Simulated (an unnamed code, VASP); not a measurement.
# TiS2 in two plane-wave programs, part 2 of 2

Aim: how closely do two programs agree when they are given the same cell, functional and k mesh? The cell is taken from a series of runs on this material, whose earlier steps may have relaxed, scaled, displaced or heated it; both programs get it as it stands.

VASP 6.6.1 and the unnamed code.

So far: The structure; the unnamed code: zone-centre phonons, PBE with D3(BJ).

## (3) VASP: zone-centre phonons, PBE with D3(BJ)

Level of this step: PBE with D3(BJ), no spin polarisation; plane waves and PAW (S, Ti_sv) (VASP).

The same cell, functional, mesh and smearing now go to VASP, with its own data sets.

Lines of VASP's logs that name or quote its potential files are left out.

INCAR

```
SYSTEM = TiS2
PREC = Accurate
ENCUT = 500
EDIFF = 1E-08
NELM = 120
ISMEAR = 1
SIGMA = 0.2
LREAL = .FALSE.
ALGO = Normal
GGA = PE
IVDW = 12
NBANDS = 18
LASPH = .TRUE.
LORBIT = 11
LWAVE = .FALSE.
LCHARG = .FALSE.
ISIF = 2
IBRION = 6
NFREE = 2
POTIM = 0.015
NSW = 1
GGA_COMPAT = .FALSE.
KPAR = 2
```

POSCAR

```
TiS2
1.0
    3.4949804533      0.0000000000      0.0000000000
   -1.7474902266      3.0267418583      0.0000000000
    0.0000000000      0.0000000000      5.4396293625
S Ti
2 1
Direct
    0.3333333333      0.6666666667      0.2523041156
    0.6666666667      0.3333333333      0.7476958844
    0.0000000000      0.0000000000      0.0000000000
```

KPOINTS

```
Automatic mesh
0
Gamma
15 15 8
0 0 0
```

PAW data sets: S and Ti_sv (PBE family, release 64).

On the command line:

```
> mpirun -np 2 vasp_std
```

Numbers of over 12 decimals in the logs are rounded to 6 here.

The program printed:

```text
[banner, memory and clock lines left out]
running    2 mpi-ranks, on    1 nodes
 distrk:  each k-point on    1 cores,    2 groups
 distr:  one band on    1 cores,    1 groups

 POSCAR found type information on POSCAR S Ti
 POSCAR found :  2 types and       3 ions
 LDA part: xc-table for (Slater+PW92), standard interpolation
 POSCAR, INCAR and KPOINTS ok, starting setup
 FFT: planning ... GRIDC
 FFT: planning ... GRID_SOFT
 FFT: planning ... GRID
 WAVECAR not read
 entering main loop
       N       E                     dE             d eps       ncg     rms          rms(c)
DAV:   1     0.203356989398E+03    0.20336E+03   -0.11489E+04  6912   0.130E+03
DAV:   2    -0.272541264496E+01   -0.20608E+03   -0.20074E+03  7294   0.341E+02
DAV:   3    -0.231449998631E+02   -0.20420E+02   -0.19954E+02 10094   0.102E+02
DAV:   4    -0.238699438077E+02   -0.72494E+00   -0.72358E+00  9104   0.182E+01
DAV:   5    -0.238962899640E+02   -0.26346E-01   -0.26338E-01 10300   0.319E+00    0.142E+01
DAV:   6    -0.209673518223E+02    0.29289E+01   -0.32293E+01  8658   0.470E+01    0.112E+01
DAV:   7    -0.202034940552E+02    0.76386E+00   -0.18916E+01  8938   0.318E+01    0.604E+00
DAV:   8    -0.199224903033E+02    0.28100E+00   -0.33009E+00  7934   0.148E+01    0.284E+00
DAV:   9    -0.198674812917E+02    0.55009E-01   -0.35637E-01  8306   0.475E+00    0.753E-01
DAV:  10    -0.198656870502E+02    0.17942E-02   -0.35966E-02  7924   0.153E+00    0.444E-01
DAV:  11    -0.198685571604E+02   -0.28701E-02   -0.25067E-02  9412   0.118E+00    0.433E-01
DAV:  12    -0.198657302938E+02    0.28269E-02   -0.12764E-02  9026   0.819E-01    0.814E-02
DAV:  13    -0.198657960222E+02   -0.65728E-04   -0.25630E-04  7792   0.130E-01    0.614E-02
DAV:  14    -0.198657514948E+02    0.44527E-04   -0.17817E-04 10042   0.987E-02    0.139E-02
DAV:  15    -0.198657525348E+02   -0.10400E-05   -0.50800E-06  7666   0.199E-02    0.101E-02
DAV:  16    -0.198657509854E+02    0.15495E-05   -0.75514E-06  9450   0.184E-02    0.121E-03
DAV:  17    -0.198657510430E+02   -0.57675E-07   -0.38606E-07  8352   0.351E-03    0.182E-03
DAV:  18    -0.198657510529E+02   -0.99149E-08   -0.62889E-08  7666   0.207E-03
   1 F= -.21017094E+02 E0= -.21018682E+02  d E =0.476188E-02
[... from here on, the cycles between the ionic steps are left out ...]
   2 F= -.21016674E+02 E0= -.21018263E+02  d E =0.476841E-02
   3 F= -.21016674E+02 E0= -.21018263E+02  d E =0.476844E-02
   4 F= -.21016146E+02 E0= -.21017690E+02  d E =0.463385E-02
   5 F= -.21015993E+02 E0= -.21017626E+02  d E =0.489825E-02
   6 F= -.21016917E+02 E0= -.21018515E+02  d E =0.479394E-02
   7 F= -.21016917E+02 E0= -.21018515E+02  d E =0.479395E-02
   8 F= -.21015764E+02 E0= -.21017355E+02  d E =0.477366E-02
 Finite differences progress:
  Degree of freedom:   4/  4
  Displacement:        1/  2
  Total:               7/  8
 bond charge predicted
       N       E                     dE             d eps       ncg     rms          rms(c)
DAV:   1    -0.198369284101E+02    0.27490E-01   -0.23945E+00  8746   0.364E+01    0.417E-01
DAV:   2    -0.198639832740E+02   -0.27055E-01   -0.30284E-01  6922   0.463E+00    0.221E-01
DAV:   3    -0.198644207222E+02   -0.43745E-03   -0.63408E-03  9006   0.718E-01    0.131E-01
DAV:   4    -0.198644036261E+02    0.17096E-04   -0.13517E-03  8708   0.301E-01    0.817E-02
DAV:   5    -0.198644104573E+02   -0.68312E-05   -0.29316E-04  8648   0.147E-01    0.291E-02
DAV:   6    -0.198644173072E+02   -0.68500E-05   -0.23498E-05  8416   0.428E-02    0.189E-02
DAV:   7    -0.198644179801E+02   -0.67283E-06   -0.26405E-06  8006   0.136E-02    0.717E-03
DAV:   8    -0.198644181662E+02   -0.18611E-06   -0.76487E-07  8334   0.669E-03    0.165E-03
DAV:   9    -0.198644181650E+02    0.11783E-08   -0.10342E-07  8202   0.243E-03    0.158E-03
DAV:  10    -0.198644181653E+02   -0.27603E-09   -0.80085E-09  4482   0.638E-04
   9 F= -.21015764E+02 E0= -.21017355E+02  d E =0.477362E-02
 Finite differences progress:
  Degree of freedom:   4/  4
  Displacement:        2/  2
  Total:               8/  8
```

From OUTCAR (step 3):

```text
ion  position               nearest neighbor table
   1  0.333  0.667  0.252-   3 2.44   3 2.44   3 2.44
   2  0.667  0.333  0.748-   3 2.44   3 2.44   3 2.44
   3  0.000  0.000  0.000-   1 2.44   2 2.44   1 2.44   2 2.44   2 2.44   1 2.44

  LATTYP: Found a hexagonal cell.
 ALAT       =     3.4949804533
 C/A-ratio  =     1.5564119557

 Subroutine GETGRP returns: Found 12 space group operations
 (whereof 12 operations were pure point group operations)

The static configuration has the point symmetry D_3d.

 Found    192 irreducible k-points:

   k-points           NKPTS =    192   k-points in BZ     NKDIM =    192   number of bands    NBANDS=     18

   dimension x,y,z NGX =    28 NGY =   28 NGZ =   40
   dimension x,y,z NGXF=    56 NGYF=   56 NGZF=   80

   ENCUT  =  500.0 eV  36.75 Ry    6.06 a.u.   6.37  6.37  9.92*2*pi/ulx,y,z

   NELECT =      24.0000    total number of electrons

 k-points in reciprocal lattice and weights: Automatic mesh
   0.00000000  0.00000000  0.00000000       0.001
   0.06666667  0.00000000  0.00000000       0.003
   0.13333333 -0.00000000  0.00000000       0.003
   0.20000000  0.00000000  0.00000000       0.003
   0.26666667 -0.00000000  0.00000000       0.003
   0.33333333  0.00000000  0.00000000       0.003
   0.40000000 -0.00000000  0.00000000       0.003
   0.46666667  0.00000000  0.00000000       0.003
   0.06666667  0.06666667  0.00000000       0.003
[...]
0.33333333  0.26666667  0.50000000       0.007
   0.33333333  0.33333333  0.50000000       0.001

 Edisp (eV)   -1.15135

 average (electrostatic) potential at core
       1 -85.6690       2 -85.7212       3 -76.4623

 E-fermi :   5.5809

 k-point     1 :       0.0000    0.0000    0.0000
  band No.  band energies     occupation
    ...
      7       0.1764      2.00000
      8       2.4393      2.00000
      9       2.4393      2.00000
     10       5.3419      2.07064
     11       5.3419      2.07064
     12       5.7631     -0.02645
     13       5.8439     -0.06872
     14       5.8439     -0.06872
     15       6.4872     -0.00000
     16       8.7627     -0.00000
    ...

 k-point     2 :       0.0667    0.0000    0.0000
  band No.  band energies     occupation
    ...
      7       0.2381      2.00000
      8       2.3718      2.00000
      9       2.4597      2.00000
     10       4.8870      2.00001
     11       5.0754      2.00205
     12       5.7146      0.10325
     13       6.0039     -0.01084
     14       6.0889     -0.00193
     15       6.5502     -0.00000
     16       8.6595     -0.00000
    ...

 k-point     3 :       0.1333   -0.0000    0.0000
  band No.  band energies     occupation
    ...
      8       2.2000      2.00000
      9       2.5162      2.00000
     10       4.0713      2.00000
     11       4.6739      2.00000
     12       5.5263      1.44341
     13       6.0574     -0.00386
     14       6.4148     -0.00000
     15       6.7055     -0.00000
     16       8.5565     -0.00000
     17       8.7165     -0.00000
    ...

 Edisp (eV)   -1.15135

  Total      -2.21245    -2.21245    -0.00146    -0.00000     0.00000    -0.00000
  in kB     -61.60205   -61.60205    -0.04070    -0.00000     0.00000    -0.00000
  external pressure =      -41.08 kB  Pullay stress =        0.00 kB

  energy-cutoff  :      500.00
  volume of cell :       57.54
      direct lattice vectors                 reciprocal lattice vectors
     3.494980453  0.000000000  0.000000000     0.286124633  0.165194134  0.000000000
    -1.747490227  3.026741858  0.000000000     0.000000000  0.330388268  0.000000000
     0.000000000  0.000000000  5.439629362     0.000000000  0.000000000  0.183836055

 POSITION                                       TOTAL-FORCE (eV/Angst)
 -----------------------------------------------------------------------------------
     -0.00000      2.01783      1.37244        -0.000000     -0.000000     -0.083208
      1.74749      1.00891      4.06719        -0.000000      0.000000     -0.094138
      0.00000      0.00000     -0.01500         0.000000     -0.000000      0.177346
 -----------------------------------------------------------------------------------
    total drift:                                0.000000     -0.000000      0.000460

  FREE ENERGIE OF THE ION-ELECTRON SYSTEM (eV)
  ---------------------------------------------------
  free  energy   TOTEN  =       -21.0157637657 eV

  energy  without entropy=      -21.0205373890  energy(sigma->0) =      -21.01735497

 Eigenvectors and eigenvalues of the dynamical matrix
 ----------------------------------------------------

   1 f  =   10.262648 THz    64.482122 2PiTHz  342.325106 cm-1    42.442885 meV
             X         Y         Z           dx          dy          dz
     -0.000000  2.017828  1.372441     0.000000   -0.000000   -0.462085
      1.747490  1.008914  4.067188     0.000000   -0.000000   -0.462085
      0.000000  0.000000  0.000000    -0.000000    0.000000    0.756938

   2 f  =    9.692565 THz    60.900183 2PiTHz  323.309171 cm-1    40.085210 meV
             X         Y         Z           dx          dy          dz
     -0.000000  2.017828  1.372441    -0.000000    0.000000   -0.707107
      1.747490  1.008914  4.067188     0.000000    0.000000    0.707107
      0.000000  0.000000  0.000000    -0.000000    0.000000    0.000000

   3 f  =    7.146504 THz    44.902812 2PiTHz  238.381728 cm-1    29.555554 meV
             X         Y         Z           dx          dy          dz
     -0.000000  2.017828  1.372441    -0.437014   -0.555895    0.000000
      1.747490  1.008914  4.067188     0.437014    0.555895   -0.000000
      0.000000  0.000000  0.000000     0.000000   -0.000000    0.000000

   4 f  =    7.146504 THz    44.902812 2PiTHz  238.381728 cm-1    29.555554 meV
             X         Y         Z           dx          dy          dz
     -0.000000  2.017828  1.372441    -0.555895    0.437014    0.000000
      1.747490  1.008914  4.067188     0.555895   -0.437014   -0.000000
      0.000000  0.000000  0.000000    -0.000000    0.000000   -0.000000

   5 f  =    3.732286 THz    23.450645 2PiTHz  124.495662 cm-1    15.435488 meV
             X         Y         Z           dx          dy          dz
     -0.000000  2.017828  1.372441    -0.284169   -0.361474   -0.000000
      1.747490  1.008914  4.067188    -0.284169   -0.361474   -0.000000
      0.000000  0.000000  0.000000     0.469526    0.597255   -0.000000

   6 f  =    3.732286 THz    23.450645 2PiTHz  124.495662 cm-1    15.435488 meV
             X         Y         Z           dx          dy          dz
     -0.000000  2.017828  1.372441    -0.361474    0.284169    0.000000
      1.747490  1.008914  4.067188    -0.361474    0.284169    0.000000
      0.000000  0.000000  0.000000     0.597255   -0.469526    0.000000

   7 f/i=    0.004246 THz     0.026679 2PiTHz    0.141637 cm-1     0.017561 meV
             X         Y         Z           dx          dy          dz
     -0.000000  2.017828  1.372441     0.000000   -0.000000    0.535236
      1.747490  1.008914  4.067188     0.000000   -0.000000    0.535236
      0.000000  0.000000  0.000000     0.000000   -0.000000    0.653487

   8 f/i=    0.017451 THz     0.109649 2PiTHz    0.582111 cm-1     0.072172 meV
             X         Y         Z           dx          dy          dz
     -0.000000  2.017828  1.372441    -0.349085    0.408319    0.000000
      1.747490  1.008914  4.067188    -0.349085    0.408319    0.000000
      0.000000  0.000000  0.000000    -0.422550    0.494249    0.000000

   9 f/i=    0.017451 THz     0.109649 2PiTHz    0.582111 cm-1     0.072172 meV
             X         Y         Z           dx          dy          dz
     -0.000000  2.017828  1.372441    -0.408319   -0.349085   -0.000000
      1.747490  1.008914  4.067188    -0.408319   -0.349085   -0.000000
      0.000000  0.000000  0.000000    -0.494249   -0.422550   -0.000000

 ELASTIC MODULI CONTR FROM IONIC RELAXATION (kBar)
 Direction    XX          YY          ZZ          XY          YZ          ZX
 --------------------------------------------------------------------------------
 XX        -350.5632   -280.6569   -526.7904     -0.0000    145.1755      0.0000
 YY        -280.6569   -350.5632   -526.7904     -0.0000   -145.1755     -0.0000
 ZZ        -526.7904   -526.7904   -879.2752     -0.0000     -0.0000     -0.0000
 XY          -0.0000     -0.0000     -0.0000    -34.9531     -0.0000    145.1754
 YZ         145.1755   -145.1755     -0.0000     -0.0000   -602.9764     -0.0000
 ZX           0.0000     -0.0000     -0.0000    145.1754     -0.0000   -602.9755
 --------------------------------------------------------------------------------

 total charge
# of ion       s       p       d       tot
------------------------------------------
    1        1.354   2.374   0.000   3.728
    2        1.354   2.374   0.000   3.728
    3        2.185   6.181   1.773  10.139
--------------------------------------------------
tot          4.892  10.929   1.773  17.594

[... 3 further parts left out ...]
```

Levels, forces or a CONTCAR printed for this step are those of its last displaced cell, not of the structure at rest.

## (4) Comparison

Known differences besides the potentials themselves: the cutoff is 420 eV in the unnamed code and 500 eV in VASP; the unnamed code takes the dispersion share of the force constants at frozen C6 weights, VASP differentiates the full forces; VASP uses finite displacements, the unnamed code perturbation theory. Total energies have different zeros and are not compared.

Compared:

```
                  quantity  unnamed  VASP  difference
optical mode 1 to 2 (cm⁻¹)   122.2  124.5     -1.80 %
optical mode 3 to 4 (cm⁻¹)   238.1  238.4     -0.13 %
     optical mode 5 (cm⁻¹)   323.1  323.3     -0.06 %
     optical mode 6 (cm⁻¹)   341.1  342.3     -0.37 %
```

Modes are paired by rising frequency, not by their patterns, so a pair may set unlike modes beside each other; they are those without the splitting of longitudinal modes.

## (5) What came out

```json
{"r.m.s. difference of the optical zone-centre modes, each program's sorted by frequency (zone-centre phonons, PBE with D3(BJ))": "1.4 cm⁻¹", "difference in optical mode 1 to 2 (zone-centre phonons, PBE with D3(BJ))": "-1.8 %"}
```

The r.m.s. difference of the optical zone-centre modes, each program's sorted by frequency is 1.4 cm⁻¹ (zone-centre phonons, PBE with D3(BJ)). Among the rows given in per cent, the largest difference of the zone-centre phonons, PBE with D3(BJ) pair is in optical mode 1 to 2, -1.8 %. Such differences can come from data sets, numerical settings and the points named under the comparisons, not from the functional's error against experiment.

[Lines on the potential files, build, host, timing and source positions are cut from VASP's logs without a mark.]

[Logs are printed without paths, hosts, clocks, repeated set-up lines and the standing remarks that a program may print on its own settings, such as how far it seeks lower states.]

[Hosts, paths, dates, database ids (printed as entryN), source tags and the programs' standing remarks are cut or masked in the printed files.]

[VASP runs that did not converge can be left out without a line of their own.]
